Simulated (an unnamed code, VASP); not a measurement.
**Cross-check of CsLiMoO4 between VASP and the unnamed code**

Wanted: the spread between two codes on one cell, functional and k mesh. The cell is taken from a series of runs on this material, whose earlier steps may have relaxed, scaled, displaced or heated it; both programs get it as it stands.

Main program and level: unnamed code; plane waves, with VASP 6.6.1 beside it; HSE06.

**1. Set-up**

Symmetry: F-43m, No. 216, cubic system. The conventional cell has a = 8.392 Å, b = 8.392 Å, c = 8.392 Å, α = 90.00°, β = 90.00°, γ = 90.00°. Nearest to Cs lie 12 O at 3.49 Å. Nearest to Li lie 4 O at 1.87 Å. Mo has 4 O at 1.76 Å nearest. Nearest to O lie 1 Mo at 1.76 Å and 1 Li at 1.87 Å and 3 Cs at 3.49 Å. Farther neighbours and most contacts between anions are not listed.

Coordinates:

```cif
data_structure
_symmetry_space_group_name_H-M 'P 1'
_symmetry_Int_Tables_number 1
_cell_length_a 5.9341
_cell_length_b 5.9341
_cell_length_c 5.9341
_cell_angle_alpha 60.000
_cell_angle_beta 60.000
_cell_angle_gamma 60.000
_cell_volume 147.76
loop_
_atom_site_label
_atom_site_type_symbol
_atom_site_fract_x
_atom_site_fract_y
_atom_site_fract_z
_atom_site_occupancy
Cs1 Cs 0.75000 0.75000 0.75000 1
Li2 Li 0.50000 0.50000 0.50000 1
Mo3 Mo 0.25000 0.25000 0.25000 1
O4 O 0.88601 0.37133 0.37133 1
O5 O 0.37133 0.37133 0.88601 1
O6 O 0.37133 0.88601 0.37133 1
O7 O 0.37133 0.37133 0.37133 1
```

**2. The unnamed code: single point, HSE06**

The unnamed code runs on its default PAW (the set named soft_2) files.

A single point takes one fixed geometry, so differences don't come from the geometry; what else differs is listed under the comparison.

Input file input.yaml:

```yaml
crystal:
  lattice:
    - [0.0, 4.19603097, 4.19603097]
    - [4.19603097, 0.0, 4.19603097]
    - [4.19603097, 4.19603097, 0.0]
  atoms:
    - { symbol: Cs, position: [0.75, 0.75, 0.75] }
    - { symbol: Li, position: [0.5, 0.5, 0.5] }
    - { symbol: Mo, position: [0.25, 0.25, 0.25] }
    - { symbol: O, position: [0.8860091727, 0.3713302758, 0.3713302758] }
    - { symbol: O, position: [0.3713302758, 0.3713302758, 0.8860091727] }
    - { symbol: O, position: [0.3713302758, 0.8860091727, 0.3713302758] }
    - { symbol: O, position: [0.3713302758, 0.3713302758, 0.3713302758] }
kpoints:
  mp_grid: { grid: [4, 4, 4] }
  band_path:
    path:
      - [0.0, 0.0, 0.0]
      - [-0.5, -0.5, 0.0]
      - [-0.375, -0.375, 0.25]
      - [-0.375, 0.0, 0.375]
      - [0.0, 0.0, 0.5]
      - [-0.5, -0.25, 0.25]
    npoints: 1
hamiltonian:
  xc: hse06
scf:
  occupations: { method: gaussian, width: 0.02 }
  n_extra_bands: 7
output:
  eigenvalues: true
  populations: true
```

Launch:

```console
dft run input.yaml --threads 8 --pin off --max-ram 16384MiB --backend cpu --events-out ev --progress --plain --runs-dir out
```

Numbers of over 12 decimals in the logs are rounded to 6 here.

The log of the run:

```text
scf.n_extra_bands = 7 over 25 filled bands (N_el = 50.0): the run solves 32 bands
Engine: dft, aarch64-unknown-linux-gnu
Pseudopotentials: kind: paw
Pseudopotential: Cs, paw, valence charge 9, recommended cutoff 420 eV (normal), Cs.paw
Pseudopotential: Li, paw, valence charge 3, recommended cutoff 420 eV (normal), Li.paw
Pseudopotential: Mo, paw, valence charge 14, recommended cutoff 420 eV (normal), Mo.paw
Pseudopotential: O, paw, valence charge 6, recommended cutoff 420 eV (normal), O.paw
Functional definition: HSE06
  parameter a = 0.25
  parameter omega = 0.11/bohr
  exchange = pbe_x - a*pbe_x_sr(omega) + a*exact_x_sr(omega)
  correlation = pbe_c
Crystal: 7 atoms, lattice volume = 147.756 Å³
Basis set: ecut = 420 eV, 2891 PW (Γ)
Bands: 32, of which v1, the nominal top of the filled ones, is band 25 counted from 1 (24 counted from 0)
Symmetry: 24 space group operations
Space group: F-43m (ITA 216), of the structure as read, at distance tolerance 5.3e-5 Å
k-points: 8 of 64 (time reversal used)
Non-local potential: Cs, projectors of the file, l = 0: 3, l = 1: 2, l = 2: 2, l = 3: 2
Non-local potential: Li, projectors of the file, l = 0: 3, l = 1: 2, l = 2: 1
Non-local potential: Mo, projectors of the file, l = 0: 3, l = 1: 2, l = 2: 2, l = 3: 1
Non-local potential: O, projectors of the file, l = 0: 2, l = 1: 2, l = 2: 1
PAW form: soft (Blöchl's): semilocal exchange-correlation on the pseudo side does not see the compensation charge
PAW frozen core: Cs, regenerated for the run's functional, and the local potential with it (the file was generated under x = pbe(κ = 0.804, μ = 0.219515), c = pbe(β = 0.066725))
PAW frozen core: Mo, regenerated for the run's functional, and the local potential with it (the file was generated under x = pbe(κ = 0.804, μ = 0.219515), c = pbe(β = 0.066725))
PAW frozen core: O, regenerated for the run's functional, and the local potential with it (the file was generated under x = pbe(κ = 0.804, μ = 0.219515), c = pbe(β = 0.066725))
PAW one-centre angular grid: Cs, 194 points (default); XC on 96 Gauss nodes
PAW one-centre angular grid: Li, 110 points (default); XC on 96 Gauss nodes
PAW one-centre angular grid: Mo, 590 points (default); XC on 64 Gauss nodes
PAW one-centre angular grid: O, 110 points (default); XC on 96 Gauss nodes
Initial density: superposition of atomic densities (neutral atoms: chi_scale 0, normalization atom), corrected by the library's trained network
Initial wavefunctions: pseudopotential atomic-orbital guess
Functional: x = pbe(κ = 0.804, μ = 0.219515), c = pbe(β = 0.066725), warm-up for x = pbe(κ = 0.804, μ = 0.219515) + 0.25 (exact − pbe) at short range (hse, ω = 0.207870 Å⁻¹), c = pbe(β = 0.066725); HSE06 as pw.x's `hse` composes it (authors' and Libxc's form: `xc: wpbeh`)
SCF iter   1: F=—  HF=-13106.736302 eV  |F-HF|=—  |Δ(HF+E_count)|=         —  Δρ=1.18e-3  dr2=1.21e-3  ethr=1.77e-3  ⟨swp⟩=2.0  Hψ=1739  notcnv=0
preconditioner: auto → none  [insulator: Δε(μ)=4.488 eV  Ē_g=12.148 eV  σ=0.020 eV  W_gap=1.00  n_scr=26 (ndim 8)  ℏωp=19.3 eV  f_vac=0.200  D(μ)=0.00/eV (n_scr^D=0)]
SCF iter   2: F=-13106.739443 eV  HF=-13106.738913 eV  |F-HF|=5.30e-4  |Δ(HF+E_count)|=   2.61e-3  Δρ=6.12e-4  dr2=5.50e-4  ethr=2.43e-6  ⟨swp⟩=6.4  Hψ=838  notcnv=0  defer=3
SCF 1 stopped early in 2 iterations: F = -13106.739443 eV  dr2 = 5.50e-4
  greatest PAW one-centre occupation: 1.000 electrons in one spin orbital (limit 2), on the Li atom at site 1 (counted from 0), in its partial waves of l = 0
Initial density: handed on by an earlier stage of this run
Initial wavefunctions: those handed on with the density
Functional: x = pbe(κ = 0.804, μ = 0.219515) + 0.25 (exact − pbe) at short range (hse, ω = 0.207870 Å⁻¹), c = pbe(β = 0.066725); HSE06 as pw.x's `hse` composes it (authors' and Libxc's form: `xc: wpbeh`)
Exchange kernel: α = 0.2500, screened, ω = 0.2079 Å⁻¹, Wigner–Seitz truncation, v(0) = 1046.5821 eV·Å³, q-mesh 4×4×4, nearest image of the exchange supercell L = 23.74 Å, pair-density grid 24×24×24, without the augmentation charges, whose exchange is taken in its separable form by FFT convolution over the k-point mesh (sized by the pseudopotential files, 36×36×36 at the most), smooth part of the exact exchange by density-matrix convolution
Frozen-core exchange: fock
SCF iter   1: F=—  HF=-13112.444593 eV  |F-HF|=—  |Δ(HF+E_count)|=         —  Δρ=1.35e-2  dr2=5.17e-1  ethr=1.10e-5  ⟨swp⟩=8.5  Hψ=1194  notcnv=0
preconditioner: auto → none  [insulator: Δε(μ)=6.178 eV  Ē_g=14.329 eV  σ=0.020 eV  W_gap=1.00  n_scr=26 (ndim 8)  ℏωp=19.3 eV  f_vac=0.200  D(μ)=0.00/eV (n_scr^D=0)]
SCF iter   2: F=—  HF=-13112.482194 eV  |F-HF|=—  |Δ(HF+E_count)|=   3.76e-2  Δρ=1.86e-2  dr2=7.61e-1  ethr=1.10e-5  ⟨swp⟩=8.2  Hψ=1128  notcnv=0  defer=4
SCF iter   3: F=—  HF=-13112.340495 eV  |F-HF|=—  |Δ(HF+E_count)|=   1.42e-1  Δρ=4.07e-3  dr2=1.70e-2  ethr=1.10e-5  ⟨swp⟩=6.0  Hψ=970  notcnv=0
SCF iter   4: F=—  HF=-13112.354488 eV  |F-HF|=—  |Δ(HF+E_count)|=   1.40e-2  Δρ=1.15e-3  dr2=8.24e-4  ethr=1.10e-5  ⟨swp⟩=4.6  Hψ=663  notcnv=0
SCF iter   5: F=—  HF=-13112.354276 eV  |F-HF|=—  |Δ(HF+E_count)|=   2.12e-4  Δρ=2.56e-4  dr2=2.90e-4  ethr=1.25e-6  ⟨swp⟩=3.0  Hψ=589  notcnv=0
SCF iter   6: F=—  HF=-13112.355306 eV  |F-HF|=—  |Δ(HF+E_count)|=   1.03e-3  Δρ=6.00e-4  dr2=7.36e-4  ethr=1.31e-7  ⟨swp⟩=4.0  Hψ=736  notcnv=0
SCF iter   7: F=—  HF=-13112.355161 eV  |F-HF|=—  |Δ(HF+E_count)|=   1.45e-4  Δρ=7.43e-5  dr2=2.23e-5  ethr=1.31e-7  ⟨swp⟩=4.0  Hψ=655  notcnv=0
iter 8 solved again at ethr=3.03e-11 eV; its pass at ethr=3.06e-8 eV (dr2=1.51e-8 eV) is discarded
SCF iter   8: F=-13112.355157 eV  HF=-13112.355157 eV  |F-HF|=4.49e-9  |Δ(HF+E_count)|=   3.50e-6  Δρ=5.76e-6  dr2=7.02e-6  ethr=3.03e-11  ⟨swp⟩=5.8  Hψ=1509  notcnv=0  defer=6
SCF 2 stopped early in 8 iterations: F = -13112.355157 eV  dr2 = 7.02e-6
hybrid outer 1: dexx = +2.110e-2 eV, tail = 5.42e-5 eV
Exchange kernel: α = 0.2500, screened, ω = 0.2079 Å⁻¹, Wigner–Seitz truncation, v(0) = 1046.5821 eV·Å³, q-mesh 4×4×4, nearest image of the exchange supercell L = 23.74 Å, pair-density grid 24×24×24, without the augmentation charges, whose exchange is taken in its separable form by FFT convolution over the k-point mesh (sized by the pseudopotential files, 36×36×36 at the most), smooth part of the exact exchange by density-matrix convolution
Frozen-core exchange: fock
SCF iter   1: F=—  HF=-13112.355042 eV  |F-HF|=—  |Δ(HF+E_count)|=         —  Δρ=8.51e-5  dr2=1.82e-5  ethr=5.42e-7  ⟨swp⟩=4.0  Hψ=556  notcnv=0
preconditioner: auto → none  [insulator: Δε(μ)=5.972 eV  Ē_g=14.143 eV  σ=0.020 eV  W_gap=1.00  n_scr=26 (ndim 8)  ℏωp=19.3 eV  f_vac=0.207  D(μ)=0.00/eV (n_scr^D=0)]
iter 2 solved again at ethr=1.10e-9 eV; its pass at ethr=3.18e-8 eV (dr2=5.51e-7 eV) is discarded
SCF iter   2: F=—  HF=-13112.355039 eV  |F-HF|=—  |Δ(HF+E_count)|=   3.08e-6  Δρ=2.60e-5  dr2=6.64e-7  ethr=1.10e-9  ⟨swp⟩=4.0  Hψ=1073  notcnv=0
SCF iter   3: F=-13112.355039 eV  HF=-13112.355039 eV  |F-HF|=4.96e-8  |Δ(HF+E_count)|=   3.80e-7  Δρ=6.73e-6  dr2=5.84e-8  ethr=1.02e-9  ⟨swp⟩=3.2  Hψ=583  notcnv=0  defer=2
SCF 3 converged in 3 iterations: F = -13112.355039 eV  dr2 = 5.84e-8
hybrid outer 2: dexx = +7.105e-7 eV, tail = 1.48e-7 eV, Δε = 1.53e-3 eV (about 9.10e-5 eV left of the loop's levels)
The result ahead of the solve for the band table, with the exchange loop's own table, told since no file at a place of the run's own has it by now; the run can take it back:
hybrid SCF converged: 2 outer / 11 inner (+2 warm-up), last move |dexx| = 7.10e-7 eV, tail = 1.48e-7 eV
Stability not checked: this state was not tested for a lower state beside it, because the functional holds exact exchange (a hybrid, or Hartree-Fock), whose exchange loop this test does not read (fock_operator; see scf.lower_state_search)
Free energy (F): -13112.355039 eV
Frozen-core exchange: fock
Harris-Foulkes:  -13112.355039 eV  (|F-HF|=4.96e-8)
Internal energy: -13112.355039 eV  (E = F + TS)
E sigma→0 (E₀):  -13112.355039 eV
Fermi energy:    3.955347 eV
--- Per-component energies (eV) ---
  E_band       = -646.473035
  E_kinetic    = 1305.488279
  E_local      = -4804.516342  (includes V_loc(G=0)·N_el)
  E_nonlocal   = 322.977005
  E_hartree    = 1843.976833
  E_xc         = -531.717915
  E_vxc        = -592.924990  (∫ρ·V_xc dr)
  E_exx        = -146.109207  (= α·E_x^exact, valence–valence)
  E_paw        = -8910.487737  (= ΣΔE_a)
  E_vpaw       = -273.250776  (= ΣTr[D̂ρ^β])
  E_aug_tail   = 0.009742  (compensation charges beyond the density's cutoff)
  E_ewald      = -2191.272012
  E_core_change = -0.703685  (= ΣΔE_core)
  E_smearing   = -0.000000  (= −TS)
  E_closure    = -0.000000  (closes the sum)
  Σ components = -13112.355039   (vs F -13112.355039, Δ=1.82e-12)
--- Band table (eV; the first three rows and the last of 8) ---
  k-point 0: bands = [... 21 lower, -0.3585, 0.9651, 0.9651, 0.9651, 7.0929, 7.1253, 7.1253, 9.3963]
  k-point 1: bands = [... 21 lower, -0.1504, 0.7751, 0.7751, 0.9675, 7.2165, 7.2165, 7.7439, 8.9682]
  k-point 2: bands = [... 21 lower, 0.0783, 0.4701, 0.4701, 0.9702, 7.3169, 7.3169, 8.3061, 9.1068]
  k-point 7: bands = [... 21 lower, 0.3374, 0.5673, 0.6400, 0.6492, 7.0855, 7.4878, 8.3968, 9.0950]
NSCF: frozen V_eff on 6 k-points
hybrid SCF converged: 2 outer / 11 inner (+2 warm-up), last move |dexx| = 7.10e-7 eV, tail = 1.48e-7 eV
Stability not checked: this state was not tested for a lower state beside it, because the functional holds exact exchange (a hybrid, or Hartree-Fock), whose exchange loop this test does not read (fock_operator; see scf.lower_state_search)
Free energy (F): -13112.355039 eV
Frozen-core exchange: fock
Harris-Foulkes:  -13112.355039 eV  (|F-HF|=4.96e-8)
Internal energy: -13112.355039 eV  (E = F + TS)
E sigma→0 (E₀):  -13112.355039 eV
Fermi energy:    3.955347 eV
--- Per-component energies (eV) ---
  E_band       = -646.473035
  E_kinetic    = 1305.488279
  E_local      = -4804.516342  (includes V_loc(G=0)·N_el)
  E_nonlocal   = 322.977005
  E_hartree    = 1843.976833
  E_xc         = -531.717915
  E_vxc        = -592.924990  (∫ρ·V_xc dr)
  E_exx        = -146.109207  (= α·E_x^exact, valence–valence)
  E_paw        = -8910.487737  (= ΣΔE_a)
  E_vpaw       = -273.250776  (= ΣTr[D̂ρ^β])
  E_aug_tail   = 0.009742  (compensation charges beyond the density's cutoff)
  E_ewald      = -2191.272012
  E_core_change = -0.703685  (= ΣΔE_core)
  E_smearing   = -0.000000  (= −TS)
  E_closure    = -0.000000  (closes the sum)
  Σ components = -13112.355039   (vs F -13112.355039, Δ=1.82e-12)
--- Band table (eV; the first three rows and the last of 8) ---
  k-point 0: bands = [... 21 lower, -0.3585, 0.9651, 0.9651, 0.9651, 7.0929, 7.1254, 7.1254, 9.3964, ... 3 higher]
  k-point 1: bands = [... 21 lower, -0.1504, 0.7752, 0.7752, 0.9676, 7.2165, 7.2165, 7.7439, 8.9683, ... 3 higher]
  k-point 2: bands = [... 21 lower, 0.0783, 0.4702, 0.4702, 0.9702, 7.3169, 7.3169, 8.3061, 9.1068, ... 3 higher]
  k-point 7: bands = [... 21 lower, 0.3374, 0.5673, 0.6400, 0.6492, 7.0856, 7.4878, 8.3968, 9.0951, ... 3 higher]
--- Löwdin populations: 7 sites ---
  site symbol       q [e]
     0     Cs      8.0747
     1     Li      2.2889
     2     Mo     12.2426
     3      O      6.7674
     4      O      6.7674
     5      O      6.7674
     6      O      6.7674
  spilling = 0.006480 (of n_electrons = 50.000000)
```

Wall time 54 s (8 threads of Arm Neoverse N1, shared host); peak memory 2.7 GiB.

[end of part 1 of 2]

[Lines on the potential files, build, host, timing and source positions are cut from VASP's logs without a mark.]

[Logs are printed without paths, hosts, clocks, repeated set-up lines and the standing remarks that a program may print on its own settings, such as how far it seeks lower states.]

[Hosts, paths, dates, database ids (printed as entryN), source tags and the programs' standing remarks are cut or masked in the printed files.]

[VASP runs that did not converge can be left out without a line of their own.]
